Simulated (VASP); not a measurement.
# CrB4 (Immm) in VASP: a series of runs

CrB4 is run at these levels: PBEsol; tasks: single point.

Program: VASP 6.6.1. These are calculated values, not measurements. Logs are shortened: lines on timing, memory, paths and dates and some standing lists are left out, and cuts for length are marked.

### 1 The cell of the first run

The structure is orthorhombic, space group Immm (No. 71). Conventional cell: a = 2.792 Å, b = 4.660 Å, c = 5.426 Å, α = 90.00°, β = 90.00°, γ = 90.00°. Cr (site symmetry mmm) has 12 B at 2.07 to 2.17 Å and 2 Cr at 2.79 Å within 2.8 Å. Within 2.3 Å of B (site symmetry m) lie 4 B at 1.71 to 1.82 Å and 3 Cr at 2.07 to 2.17 Å.

### 2 Single point, PBEsol (7.06 Å³/atom)

Contents of INCAR:

```
PREC = Accurate ; ENCUT = 520
EDIFF = 1E-7 ; ISMEAR = 0
SIGMA = 0.1 ; LREAL = F
LASPH = T ; NELM = 80
ALGO = Normal ; ISIF = 2
LWAVE = F ; LCHARG = F
GGA = PS ; NBANDS = 20
```

Contents of KPOINTS:

```
regular mesh
0
Gamma
  14 14 14
```

Contents of POSCAR:

```
CrB4
1.0
   -1.3957725427      2.3301987694      2.7127737920
    1.3957725427     -2.3301987694      2.7127737920
    1.3957725427      2.3301987694     -2.7127737920
Cr B
1 4
Direct
    0.0000000000      0.0000000000      0.0000000000
    0.8527371171      0.6573028528      0.1954342643
    0.1472628829      0.3426971472      0.8045657357
    0.5381314115      0.3426971472      0.1954342643
    0.4618685885      0.6573028528      0.8045657357
```

Potentials or basis: VASP PAW PBE potentials, release 64 (Cr_pv, B).

Run with:

```
cat potpaw_PBE.64/Cr_pv/POTCAR potpaw_PBE.64/B/POTCAR > POTCAR
mpirun -np 1 vasp_std > vasp.out
```

OUTCAR:

```text
PREC = Accurate
   ENCUT = 520
   EDIFF = 1E-7
   ISMEAR = 0
   LREAL = F
   LASPH = T
   NELM = 80
   ISIF = 2
   GGA = PS

 ion  position               nearest neighbor table
   1  0.000  0.000  0.000-   4 2.07   5 2.07   3 2.07   2 2.07   5 2.17   2 2.17   4 2.17   5 2.17
                             2 2.17   3 2.17   4 2.17   3 2.17
   2  0.853  0.657  0.195-   4 1.71   3 1.79   3 1.79   5 1.82   1 2.07   1 2.17   1 2.17
   3  0.147  0.343  0.805-   5 1.71   2 1.79   2 1.79   4 1.82   1 2.07   1 2.17   1 2.17
   4  0.538  0.343  0.195-   2 1.71   5 1.79   5 1.79   3 1.82   1 2.07   1 2.17   1 2.17
   5  0.462  0.657  0.805-   3 1.71   4 1.79   4 1.79   2 1.82   1 2.07   1 2.17   1 2.17

  LATTYP: Found a body centered orthorhombic cell.
 ALAT       =     2.7915450854
 B/A-ratio  =     1.6694688412
 C/A-ratio  =     1.9435643767

  Lattice vectors:

 A1 = (  -1.3957725427,   2.3301987694,   2.7127737920)
 A2 = (   1.3957725427,  -2.3301987694,   2.7127737920)
 A3 = (   1.3957725427,   2.3301987694,  -2.7127737920)

Analysis of symmetry for initial positions (statically):
=====================================================================
 Subroutine PRICEL returns:
 Original cell was already a primitive cell.

 Routine SETGRP: Setting up the symmetry group for a
 body centered orthorhombic supercell.

 Subroutine GETGRP returns: Found  8 space group operations
 (whereof  8 operations were pure point group operations)
 out of a pool of  8 trial point group operations.

The static configuration has the point symmetry D_2h.

Analysis of symmetry for dynamics (positions and initial velocities):
=====================================================================
 Subroutine PRICEL returns:
 Original cell was already a primitive cell.

 Routine SETGRP: Setting up the symmetry group for a
 body centered orthorhombic supercell.

 Subroutine GETGRP returns: Found  8 space group operations
 (whereof  8 operations were pure point group operations)
 out of a pool of  8 trial point group operations.

The dynamic configuration has the point symmetry D_2h.

 Subroutine INISYM returns: Found  8 space group operations
 (whereof  8 operations are pure point group operations),
 and found     1 'primitive' translations

----------------------------------------------------------------------------------------

                                     Primitive cell

  volume of cell :      35.2924

  direct lattice vectors                    reciprocal lattice vectors
    -1.395772543  2.330198769  2.712773792     0.000000000  0.214573970  0.184313193
     1.395772543 -2.330198769  2.712773792     0.358224556  0.000000000  0.184313193
     1.395772543  2.330198769 -2.712773792     0.358224556  0.214573970  0.000000000

  length of vectors
     3.838899444  3.838899444  3.838899444     0.282866296  0.402860008  0.417572534

  position of ions in fractional coordinates (direct lattice)
     0.000000000  0.000000000  0.000000000
     0.852737117  0.657302853  0.195434264
     0.147262883  0.342697147  0.804565736
     0.538131411  0.342697147  0.195434264
     0.461868589  0.657302853  0.804565736

  ion indices of the primitive-cell ions
   primitive index   ion index
                 1           1
                 2           2
                 3           3
                 4           4
                 5           5

----------------------------------------------------------------------------------------

 KPOINTS: regular mesh

Automatic generation of k-mesh.
 Grid dimensions read from file:
 generate k-points for:   14   14   14

 Generating k-lattice:

  Cartesian coordinates                     Fractional coordinates (reciprocal lattice)
     0.000000000  0.015326712  0.013165228     0.071428571  0.000000000  0.000000000
     0.025587468  0.000000000  0.013165228     0.000000000  0.071428571  0.000000000
     0.025587468  0.015326712  0.000000000     0.000000000  0.000000000  0.071428571

  Length of vectors
     0.020204735  0.028775715  0.029826610

  Shift w.r.t. Gamma in fractional coordinates (k-lattice)
     0.000000000  0.000000000  0.000000000

 Subroutine IBZKPT returns following result:
 ===========================================

 Found    428 irreducible k-points:

 Following reciprocal coordinates:
            Coordinates               Weight
  0.000000  0.000000  0.000000      1.000000
  0.071429  0.000000 -0.000000      4.000000
  0.142857  0.000000 -0.000000      4.000000
  0.214286  0.000000 -0.000000      4.000000
  0.285714  0.000000  0.000000      4.000000
  0.357143  0.000000 -0.000000      4.000000
[... 16 lines left out ...]
  0.000000  0.142857 -0.000000      4.000000
  0.071429  0.142857 -0.000000      8.000000
 [... further k-points ...]
   k-points           NKPTS =    428   k-points in BZ     NKDIM =    428   number of bands    NBANDS=     20
   number of dos      NEDOS =    301   number of ions     NIONS =      5
   total plane-waves  NPLWV =  27000
   dimension x,y,z NGX =    30 NGY =   30 NGZ =   30
   dimension x,y,z NGXF=    60 NGYF=   60 NGZF=   60
   ions per type =               1   4
   NGX,Y,Z   is equivalent  to a cutoff of  12.99, 12.99, 12.99 a.u.
   NGXF,Y,Z  is equivalent  to a cutoff of  25.98, 25.98, 25.98 a.u.
 SYSTEM =  unknown system
   PREC   = accura    normal or accurate (medium, high low for compatibility)
   ISTART =      0    job   : 0-new  1-cont  2-samecut
   ICHARG =      2    charge: 1-file 2-atom 10-const
   ISPIN  =      1    spin polarized calculation?
   LNONCOLLINEAR =      F non collinear calculations
   LSORBIT =      F    spin-orbit coupling
   LASPH  =      T    aspherical Exc in radial PAW
   ENCUT  =  520.0 eV  38.22 Ry    6.18 a.u.   7.14  7.14  7.14*2*pi/ulx,y,z
   NELM   =     80;   NELMIN=  2; NELMDL= -5     # of ELM steps
   EDIFF  = 0.1E-06   stopping-criterion for ELM
   LREAL  =      F    real-space projection
   EDIFFG = 0.1E-05   stopping-criterion for IOM
   NSW    =      0    number of steps for IOM
   IBRION =     -1    ionic relax: 0-MD 1-quasi-New 2-CG
   NFREE  =      0    steps in history (QN), initial steepest desc. (CG)
   ISIF   =      2    stress and relaxation
   ISYM   =      2    0-nonsym 1-usesym 2-fastsym
   POTIM  = 0.5000    time-step for ionic-motion
   TEBEG  =    0.0;   TEEND  =   0.0 temperature during run
   PSTRESS=    0.0 pullay stress
   NELECT =      24.0000    total number of electrons
   NUPDOWN=      -1.0000    fix difference up-down
   EMIN   =  10.00;   EMAX   =-10.00  energy-range for DOS
   EFERMI =   0.00;   METHOD = LEGACY
   ISMEAR =     0;   SIGMA  =   0.10  broadening in eV -4-tet -1-fermi 0-gaus
   EFERMI_NEDOS =   21; number of points for ismear=-14 and -15
   IALGO  =     38    algorithm
   IMIX   =      4    mixing-type and parameters
     AMIX     =   0.40;   BMIX     =  1.00
     AMIX_MAG =   1.60;   BMIX_MAG =  1.00
  volume/ion in A,a.u.               =       7.06        47.63
  Fermi-wavevector in a.u.,A,eV,Ry     =   1.439632  2.720510 28.198626  2.072541
  Thomas-Fermi vector in A             =   2.558466
   LORBIT       =      0    0 simple, 1 ext, 2 COOP (PROOUT), +10 PAW based schemes
   GGA     = PS    functional components
   LHFCALC =     F    Hartree Fock is set to
   AEXX    =    0.0000 exact exchange contribution
   IVDW    =     0    specifies the selected vdW correction
   LEPSILON=     F    determine dielectric tensor
   LRPA    =     F    only Hartree local field effects (RPA)
 non-spin polarized calculation
 Gauss-broadening in eV      SIGMA  =   0.10
  energy-cutoff  :      520.00
  volume of cell :       35.29
 maximum number of plane-waves:       967
 NGX is ok and might be reduce to    30
   NGX = 15   NGY = 15   NGZ = 15

 number of electron      24.0000003 magnetization

 Free energy of the ion-electron system (eV)
  ---------------------------------------------------
  ext. energy  EPLUGINS =         0.00000000
  ---------------------------------------------------
  free energy    TOTEN  =       -40.10051196 eV

  energy without entropy =      -40.09842835  energy(sigma->0) =      -40.09947016

 E-fermi :   9.1479     XC(G=0): -13.0796

 val. band max:        9.1381055618   @ k =   0.5000   0.5000   0.5000
 cond. band min:       9.1645210407   @ k =  -0.4286  -0.3571   0.2143
 fundamental gap:      0.0264154789
 Fermi energy:         9.1479319143

 k-point     1 :       0.0000    0.0000    0.0000
  band No.  band energies     occupation
      1     -33.7666      2.00000
      2     -33.7621      2.00000
      3     -33.7180      2.00000
      4      -5.8216      2.00000
      5       0.7781      2.00000
      6       3.1598      2.00000
[... 12 lines left out ...]
     19      15.3301      0.00000
     20      16.5835      0.00000

 k-point     2 :       0.0714    0.0000   -0.0000
  band No.  band energies     occupation
      1     -33.7669      2.00000
      2     -33.7625      2.00000
      3     -33.7181      2.00000
      4      -5.7689      2.00000
      5       0.6560      2.00000
      6       2.9410      2.00000
[... 12 lines left out ...]
     19      15.4809      0.00000
     20      16.5836      0.00000

 k-point     3 :       0.1429    0.0000   -0.0000
  band No.  band energies     occupation
      1     -33.7681      2.00000
      2     -33.7632      2.00000
      3     -33.7184      2.00000
      4      -5.6115      2.00000
      5       0.2606      2.00000
      6       2.6229      2.00000
[... 12 lines left out ...]
     19      15.9030      0.00000
     20      16.5842      0.00000

 k-point     4 :       0.2143    0.0000   -0.0000
  band No.  band energies     occupation
      1     -33.7705      2.00000
      2     -33.7637      2.00000
      3     -33.7188      2.00000
      4      -5.3520      2.00000
      5      -0.3772      2.00000
      6       2.4988      2.00000
[... 429 lines left out ...]
 k-point    23 :       0.0000    0.1429   -0.0000
  band No.  band energies     occupation
      1     -33.7630      2.00000
      2     -33.7617      2.00000
      3     -33.7585      2.00000
      4      -5.4052      2.00000
      5       0.8956      2.00000
      6       3.1473      2.00000
[... 12 lines left out ...]
     19      16.0922      0.00000
     20      16.5830      0.00000

 k-point    24 :       0.0714    0.1429   -0.0000
  band No.  band energies     occupation
      1     -33.7636      2.00000
      2     -33.7623      2.00000
      3     -33.7592      2.00000
      4      -5.2659      2.00000
      5       0.6182      2.00000
      6       2.7776      2.00000
[... 12 lines left out ...]
     19      16.5565      0.00000
     20      16.5871      0.00000

 [... further k-points ...]

------------------------ aborting loop because EDIFF is reached ----------------------------------------

  FORCE on cell =-STRESS in cart. coord.  units (eV):
  Direction    XX          YY          ZZ          XY          YZ          ZX
  --------------------------------------------------------------------------------------
  -------------------------------------------------------------------------------------
  Total        2.0553088      2.0397514      2.0785794     -0.0000000      0.0000000      0.0000000
  in kB       93.3053355     92.5990731     94.3617569     -0.0000000      0.0000000      0.0000000
  external PRESSURE =      93.4220552 kB  Pullay stress =       0.0000000 kB

 VOLUME and BASIS-vectors are now :
 -----------------------------------------------------------------------------
  energy-cutoff  :      520.00
  volume of cell :       35.29
      direct lattice vectors                 reciprocal lattice vectors
    -1.395772543  2.330198769  2.712773792     0.000000000  0.214573970  0.184313193
     1.395772543 -2.330198769  2.712773792     0.358224556  0.000000000  0.184313193
     1.395772543  2.330198769 -2.712773792     0.358224556  0.214573970  0.000000000

 POSITION                                       TOTAL-FORCE (eV/Angst)
 -----------------------------------------------------------------------------------
      0.00000      0.00000      0.00000         0.000000      0.000000     -0.000000
      0.00000      0.91080      3.56623        -0.000000     -0.002040     -0.002489
      1.39577      1.41940     -0.85345        -0.000000      0.002040      0.002489
      0.00000      0.91080      1.85932         0.000000     -0.002040      0.002489
      1.39577      1.41940      0.85345        -0.000000      0.002040     -0.002489
 -----------------------------------------------------------------------------------
    total drift:                               -0.000000      0.000000     -0.000000

  FREE ENERGIE OF THE ION-ELECTRON SYSTEM (eV)
  ---------------------------------------------------
  free  energy   TOTEN  =       -40.1005119604 eV

  energy  without entropy=      -40.0984283528  energy(sigma->0) =      -40.09947016
```

Wall time 2.8 min (1 thread of Intel Xeon 6975P-C (Granite Rapids), shared host); peak memory 0.38 GiB.

Results:

- Free energy: -40.1005 eV
- Pressure: 9.3 GPa
- Largest force: 0.003 eV/Å
- Band gap on the k mesh: zero (bands 12 and 13 overlap by 0.51 eV)

Forces on the atoms (eV/Å):
```
Cr   0.000  0.000  0.000
B    0.000 -0.002 -0.002
B    0.000  0.002  0.002
B    0.000 -0.002  0.002
B    0.000  0.002 -0.002
```

Caveat: the cell stands under pressure; the PAW data sets were made with another functional, which shifts forces and pressure a little; the run has no spin polarisation.

### 3 Single point, PBEsol

This run uses another cell than the first one, of 7.28 Å³/atom.

Contents of INCAR:

```
  PREC = Accurate
  ENCUT = 520
  EDIFF = 1E-6
  ISMEAR = 0
  SIGMA = 0.1
  LREAL = F
  LASPH = T
  NELM = 80
  ALGO = Normal
  ISIF = 2
  LWAVE = F
  LCHARG = F
  GGA = PS
  NBANDS = 20
```

KPOINTS is that of step 2.

Contents of POSCAR:

```
CrB4
1.0
   -1.4142656174      2.3545573810      2.7315503118
    1.4142656174     -2.3545573810      2.7315503118
    1.4142656174      2.3545573810     -2.7315503118
Cr B
1 4
Direct
    0.0000000000      0.0000000000      0.0000000000
    0.8534736226      0.6576399627      0.1958336600
    0.1465263774      0.3423600373      0.8041663400
    0.5381936973      0.3423600373      0.1958336600
    0.4618063027      0.6576399627      0.8041663400
```

Potentials or basis: VASP PAW PBE potentials, release 64 (Cr_pv, B).

Run with:

```
cat potpaw_PBE.64/Cr_pv/POTCAR potpaw_PBE.64/B/POTCAR > POTCAR
mpirun -np 1 vasp_std > vasp.out
```

Wall time 2.6 min (1 thread of Intel Xeon 6975P-C (Granite Rapids), shared host); peak memory 0.39 GiB.

It converged, with:

* Free energy: -40.1328 eV
* Pressure: 0.1 GPa
* Band gap on the k mesh: zero (bands 12 and 13 overlap by 0.51 eV)

Stress tensor (GPa, compression positive):
```
0.09 0.00 0.00
0.00 0.09 0.00
0.00 0.00 0.20
```

Levels at points of the mesh, in eV from the Fermi level:
```tsv
k point	band 8	band 9	band 10	band 11	band 12	band 13	band 14	band 15	band 16	band 17
(0.00, 0.00, 0.00)	-5.03	-4.46	-2.67	-2.43	-0.78	3.30	4.06	4.49	4.50	4.73
(0.50, 0.00, 0.00)	-3.54	-3.07	-2.78	-2.12	-0.19	0.17	2.70	3.74	3.91	6.85
(0.00, 0.50, 0.00)	-5.21	-4.61	-4.21	-3.67	-2.00	1.55	2.97	3.06	3.42	6.83
(0.50, 0.50, 0.00)	-6.05	-4.55	-4.43	-1.87	-0.49	0.87	1.62	2.88	4.53	5.04
(0.50, 0.50, 0.50)	-2.33	-2.26	-1.85	-0.74	0.04	0.05	0.73	2.85	3.16	7.41
```

Caveat: the PAW data sets were made with another functional, which shifts forces and pressure a little; the run has no spin polarisation. Spin polarisation is off, so any magnetic state and its effect on volume and gap are missing.
